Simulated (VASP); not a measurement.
# AlN (P6_3mc) in VASP: single point with r2SCAN

Aim: the single point of AlN with r2SCAN.

Program: VASP 6.6.1. These are calculated values, not measurements. Logs are shortened: lines on timing, memory, paths and dates and some standing lists are left out, and cuts for length are marked.

### Step 1. The cell of the first run

The structure is hexagonal, space group P6_3mc (No. 186). The conventional cell has a = 3.130 Å, b = 3.130 Å, c = 5.017 Å, α = 90.00°, β = 90.00°, γ = 120.00°. Al (site symmetry 3m) has 4 N at 1.90 to 1.91 Å within 2.5 Å. Within 2.5 Å of N (site symmetry 3m) lie 4 Al at 1.90 to 1.91 Å.

### Step 2. Single point, r2SCAN

File POSCAR:

```
AlN
1.0
    4.6946354105      2.7104490750      0.0000000000
   -4.6946354603      2.7104489895      0.0000000000
    0.0000000000      0.0000000000     10.0348065900
Al N
12 12
Direct
    0.0000000000      0.3333333333      0.2496176850
    0.3333333333      0.0000000000      0.2496176850
    0.6666666667      0.6666666667      0.2496176850
    0.0000000000      0.6666666667      0.4996176850
    0.3333333333      0.3333333333      0.4996176850
    0.6666666667      0.0000000000      0.4996176850
    0.0000000000      0.3333333333      0.7496176850
    0.3333333333      0.0000000000      0.7496176850
    0.6666666667      0.6666666667      0.7496176850
    0.0000000000      0.6666666667      0.9996176850
    0.3333333333      0.3333333333      0.9996176850
    0.6666666667      0.0000000000      0.9996176850
    0.0000000000      0.3333333333      0.4403823150
    0.3333333333      0.0000000000      0.4403823150
    0.6666666667      0.6666666667      0.4403823150
    0.0000000000      0.6666666667      0.1903823150
    0.3333333333      0.3333333333      0.1903823150
    0.6666666667      0.0000000000      0.1903823150
    0.0000000000      0.3333333333      0.9403823150
    0.3333333333      0.0000000000      0.9403823150
    0.6666666667      0.6666666667      0.9403823150
    0.0000000000      0.6666666667      0.6903823150
    0.3333333333      0.3333333333      0.6903823150
    0.6666666667      0.0000000000      0.6903823150
```

File INCAR.step1:

```
SYSTEM = AlN
ALGO     = Normal         ! electronic algorithm
EDIFF    = 1E-4           ! SCF threshold, eV
ENCUT    = 520            ! plane-wave cutoff, eV
GGA      = PE             ! functional
ISMEAR   = -1             ! smearing method
ISYM     = 0            
LASPH    = .True.         ! aspherical terms in the spheres
LCHARG   = .False.        ! write CHGCAR
LREAL    = Auto         
LWAVE    = .True.         ! write WAVECAR
NBANDS   = 66             ! bands
NELM     = 80             ! most SCF steps
PREC     = Accurate       ! precision mode
SIGMA    = 0.01           ! smearing width, eV
```

File INCAR.step2:

```
SYSTEM = AlN
ALGO     = Normal         ! electronic algorithm
EDIFF    = 1E-7           ! SCF threshold, eV
ENCUT    = 520            ! plane-wave cutoff, eV
ISIF     = 2              ! what is computed and relaxed
ISMEAR   = -1             ! smearing method
ISTART   = 1            
ISYM     = 0            
LASPH    = .True.         ! aspherical terms in the spheres
LCHARG   = .True.         ! write CHGCAR
LELF     = .True.         ! ELF
LMIXTAU  = .True.       
LREAL    = Auto         
LVHAR    = .True.       
LWAVE    = .False.        ! write WAVECAR
METAGGA  = R2SCAN         ! meta-GGA
NBANDS   = 66             ! bands
NELM     = 80             ! most SCF steps
PREC     = Accurate       ! precision mode
SIGMA    = 0.01           ! smearing width, eV
```

File KPOINTS:

```
Automatic mesh
0
Gamma
  2 2 1
  0.25 0.25 0.25
```

Potentials or basis: VASP PAW PBE potentials, release 64 (Al, N).

Started as:

```
$ cat potpaw_PBE.64/Al/POTCAR potpaw_PBE.64/N/POTCAR > POTCAR
$ cp INCAR.step1 INCAR
$ mpirun -np 1 vasp_std > vasp.out
$ cp INCAR.step2 INCAR
$ mpirun -np 1 vasp_std > vasp.out
```

OUTCAR:

```text
SYSTEM = AlN
   EDIFF = 1E-7
   ENCUT = 520
   ISIF = 2
   ISMEAR = -1
   ISTART = 1
   ISYM = 0
   LASPH = .True.
   LREAL = Auto
   METAGGA = R2SCAN
   NELM = 80
   PREC = Accurate

 ion  position               nearest neighbor table
   1  0.000  0.333  0.250-  17 1.90  18 1.90  16 1.90  13 1.91   5 3.09  11 3.09   6 3.09  12 3.09
                             4 3.09  10 3.09   2 3.13   3 3.13   2 3.13   3 3.13   3 3.13   2 3.13
   2  0.333  0.000  0.250-  16 1.90  17 1.90  18 1.90  14 1.91   4 3.09  10 3.09   5 3.09  11 3.09
                             6 3.09  12 3.09   3 3.13   1 3.13   1 3.13   3 3.13   3 3.13   1 3.13
   3  0.667  0.667  0.250-  16 1.90  18 1.90  17 1.90  15 1.91   4 3.09  10 3.09   6 3.09  12 3.09
                            11 3.09   5 3.09   2 3.13   1 3.13   1 3.13   2 3.13   1 3.13   2 3.13
   4  0.000  0.667  0.500-  15 1.90  14 1.90  13 1.90  22 1.91   3 3.09   9 3.09   8 3.09   2 3.09
                             1 3.09   7 3.09   6 3.13   5 3.13   6 3.13   5 3.13   5 3.13   6 3.13
   5  0.333  0.333  0.500-  13 1.90  14 1.90  15 1.90  23 1.91   1 3.09   7 3.09   2 3.09   8 3.09
                             3 3.09   9 3.09   6 3.13   4 3.13   4 3.13   6 3.13   4 3.13   6 3.13
   6  0.667  0.000  0.500-  13 1.90  15 1.90  14 1.90  24 1.91   1 3.09   7 3.09   3 3.09   9 3.09
                             8 3.09   2 3.09   5 3.13   4 3.13   4 3.13   5 3.13   5 3.13   4 3.13
   7  0.000  0.333  0.750-  23 1.90  24 1.90  22 1.90  19 1.91   5 3.09  11 3.09   6 3.09  12 3.09
                             4 3.09  10 3.09   8 3.13   9 3.13   8 3.13   9 3.13   9 3.13   8 3.13
   8  0.333  0.000  0.750-  22 1.90  23 1.90  24 1.90  20 1.91   4 3.09  10 3.09   5 3.09  11 3.09
                             6 3.09  12 3.09   9 3.13   7 3.13   7 3.13   9 3.13   9 3.13   7 3.13
   9  0.667  0.667  0.750-  22 1.90  24 1.90  23 1.90  21 1.91   4 3.09  10 3.09   6 3.09  12 3.09
[... 5 lines left out ...]
  12  0.667  0.000  1.000-  19 1.90  21 1.90  20 1.90  18 1.91   1 3.09   7 3.09   3 3.09   9 3.09
                             8 3.09   2 3.09  11 3.13  10 3.13  10 3.13  11 3.13  11 3.13  10 3.13
  13  0.000  0.333  0.440-   5 1.90   6 1.90   4 1.90   1 1.91
  14  0.333  0.000  0.440-   4 1.90   5 1.90   6 1.90   2 1.91
  15  0.667  0.667  0.440-   4 1.90   6 1.90   5 1.90   3 1.91
  16  0.000  0.667  0.190-   3 1.90   2 1.90   1 1.90  10 1.91
  17  0.333  0.333  0.190-   1 1.90   2 1.90   3 1.90  11 1.91
  18  0.667  0.000  0.190-   1 1.90   3 1.90   2 1.90  12 1.91
  19  0.000  0.333  0.940-  11 1.90  12 1.90  10 1.90   7 1.91
  20  0.333  0.000  0.940-  10 1.90  11 1.90  12 1.90   8 1.91
  21  0.667  0.667  0.940-  10 1.90  12 1.90  11 1.90   9 1.91
  22  0.000  0.667  0.690-   9 1.90   8 1.90   7 1.90   4 1.91
  23  0.333  0.333  0.690-   7 1.90   8 1.90   9 1.90   5 1.91
  24  0.667  0.000  0.690-   7 1.90   9 1.90   8 1.90   6 1.91

IMPORTANT INFORMATION: All symmetrisations will be switched off!
NOSYMM: (Re-)initialisation of all symmetry stuff for point group C_1.

----------------------------------------------------------------------------------------

                                     Primitive cell

  volume of cell :     255.3772

[... 148 lines left out ...]
   IALGO  =     38    algorithm
   IMIX   =      4    mixing-type and parameters
     AMIX     =   0.40;   BMIX     =  1.00
     AMIX_MAG =   1.60;   BMIX_MAG =  1.00
  volume/ion in A,a.u.               =      10.64        71.81
  Fermi-wavevector in a.u.,A,eV,Ry     =   1.181511  2.232733 18.993310  1.395969
  Thomas-Fermi vector in A             =   2.317783
   LORBIT       =      0    0 simple, 1 ext, 2 COOP (PROOUT), +10 PAW based schemes
   METAGGA = R2SCAN    functional components
   LHFCALC =     F    Hartree Fock is set to
   AEXX    =    0.0000 exact exchange contribution
   IVDW    =     0    specifies the selected vdW correction
   LEPSILON=     F    determine dielectric tensor
   LRPA    =     F    only Hartree local field effects (RPA)
 non-spin polarized calculation
  energy-cutoff  :      520.00
  volume of cell :      255.38
 maximum number of plane-waves:      6900
   NGX = 21   NGY = 21   NGZ = 37

 number of electron      95.9999989 magnetization

 Free energy of the ion-electron system (eV)
  ---------------------------------------------------
  ext. energy  EPLUGINS =         0.00000000
  ---------------------------------------------------
  free energy    TOTEN  =      -230.67868014 eV

  energy without entropy =     -230.67868014  energy(sigma->0) =     -230.67868014

 E-fermi :   5.7659     XC(G=0): -11.3149

 val. band max:        5.4807412156   @ k =  -0.1250  -0.1250   0.2500
 cond. band min:      11.4440724966   @ k =  -0.1250  -0.1250   0.2500
 fundamental gap:      5.9633312810
 Fermi energy:         5.7659056666

 k-point     1 :       0.1250    0.1250    0.2500
  band No.  band energies     occupation
      1      -9.8903      2.00000
      2      -9.4555      2.00000
      3      -8.7283      2.00000
      4      -8.1278      2.00000
      5      -8.1278      2.00000
      6      -8.0869      2.00000
[... 1501 lines left out ...]
     59      13.2808      0.00000
     60      13.2808      0.00000
 [bands above 60 left out]

------------------------ aborting loop because EDIFF is reached ----------------------------------------

  FORCE on cell =-STRESS in cart. coord.  units (eV):
  Direction    XX          YY          ZZ          XY          YZ          ZX
  --------------------------------------------------------------------------------------
  -------------------------------------------------------------------------------------
  Total       -8.0069405     -8.0067884     -7.5381649     -0.0000000      0.0000000     -0.0000000
  in kB      -50.2336880    -50.2327337    -47.2926985     -0.0000002      0.0000000     -0.0000002
  external PRESSURE =     -49.2530401 kB  Pullay stress =       0.0000000 kB

 VOLUME and BASIS-vectors are now :
 -----------------------------------------------------------------------------
  energy-cutoff  :      520.00
  volume of cell :      255.38
      direct lattice vectors                 reciprocal lattice vectors
     4.694635411  2.710449075  0.000000000     0.106504541  0.184471280  0.000000000
    -4.694635460  2.710448990  0.000000000    -0.106504544  0.184471278  0.000000000
     0.000000000  0.000000000 10.034806590     0.000000000  0.000000000  0.099653141

 POSITION                                       TOTAL-FORCE (eV/Angst)
 -----------------------------------------------------------------------------------
     -1.56488      0.90348      2.50487         0.001955     -0.001121      0.008358
      1.56488      0.90348      2.50487        -0.001953     -0.001118      0.008355
     -0.00000      3.61393      2.50487        -0.000002      0.002253      0.008358
     -3.12976      1.80697      5.01357        -0.001950      0.001119      0.008352
     -0.00000      1.80697      5.01357        -0.000002     -0.002256      0.008360
      3.12976      1.80697      5.01357         0.001952      0.001123      0.008357
[... 16 lines left out ...]
     -0.00000      1.80697      6.92785         0.000000      0.000351     -0.008355
      3.12976      1.80697      6.92785        -0.000309     -0.000181     -0.008356
 -----------------------------------------------------------------------------------
    total drift:                               -0.000000     -0.000001     -0.156114

  FREE ENERGIE OF THE ION-ELECTRON SYSTEM (eV)
  ---------------------------------------------------
  free  energy   TOTEN  =      -230.6786801351 eV

  energy  without entropy=     -230.6786801351  energy(sigma->0) =     -230.67868014
```

OSZICAR.step1:

```text
N       E                     dE             d eps       ncg     rms          rms(c)
DAV:   1     0.398875149050E+03    0.39888E+03   -0.44669E+04  3168   0.131E+03
DAV:   2    -0.167052899524E+03   -0.56593E+03   -0.54136E+03  4056   0.263E+02
DAV:   3    -0.206219009616E+03   -0.39166E+02   -0.38898E+02  3840   0.737E+01
DAV:   4    -0.206752924943E+03   -0.53392E+00   -0.53268E+00  3848   0.948E+00
DAV:   5    -0.206763021443E+03   -0.10097E-01   -0.10092E-01  3928   0.127E+00    0.295E+01
DAV:   6    -0.178675653861E+03    0.28087E+02   -0.11561E+02  3792   0.343E+01    0.103E+01
DAV:   7    -0.178782947630E+03   -0.10729E+00   -0.37561E+00  3672   0.653E+00    0.708E+00
DAV:   8    -0.178727723076E+03    0.55225E-01   -0.33869E-01  3656   0.277E+00    0.959E-01
DAV:   9    -0.178713706511E+03    0.14017E-01   -0.77978E-02  3976   0.882E-01    0.522E-01
DAV:  10    -0.178717444749E+03   -0.37382E-02   -0.15310E-02  3624   0.400E-01    0.285E-01
DAV:  11    -0.178716922756E+03    0.52199E-03   -0.19885E-03  3760   0.152E-01    0.676E-02
DAV:  12    -0.178716936366E+03   -0.13610E-04   -0.82581E-05  2236   0.404E-02
   1 F= -.17871694E+03 E0= -.17871694E+03  d E =-.370312E-12
```

Wall time 33 min (1 thread of AMD EPYC 7R43 (Zen 3), shared host); peak memory 0.47 GiB.

What came out:

```
Free energy            : -230.6787 eV
Pressure               : -4.9 GPa
Largest force          : 0.009 eV/Å
Band gap on the k mesh : 5.96 eV
```

Forces in eV/Å, atoms in the order of the input:
```
Al   0.002 -0.001  0.008
Al  -0.002 -0.001  0.008
Al   0.000  0.002  0.008
Al  -0.002  0.001  0.008
Al   0.000 -0.002  0.008
Al   0.002  0.001  0.008
Al   0.002 -0.001  0.008
Al  -0.002 -0.001  0.008
Al   0.000  0.002  0.008
Al  -0.002  0.001  0.008
Al   0.000 -0.002  0.008
Al   0.002  0.001  0.008
N    0.000  0.000 -0.008
N    0.000  0.000 -0.008
N    0.000  0.000 -0.008
N    0.000  0.000 -0.008
N    0.000  0.000 -0.008
N    0.000  0.000 -0.008
N    0.000  0.000 -0.008
N    0.000  0.000 -0.008
N    0.000  0.000 -0.008
N    0.000  0.000 -0.008
N    0.000  0.000 -0.008
N    0.000  0.000 -0.008
```

Caveat: the k points lie up to 0.67 Å⁻¹ apart; the PAW data sets were made with another functional, which shifts forces and pressure a little; a shifted mesh leaves out Γ, where band edges can lie. A k mesh can miss the band edges.
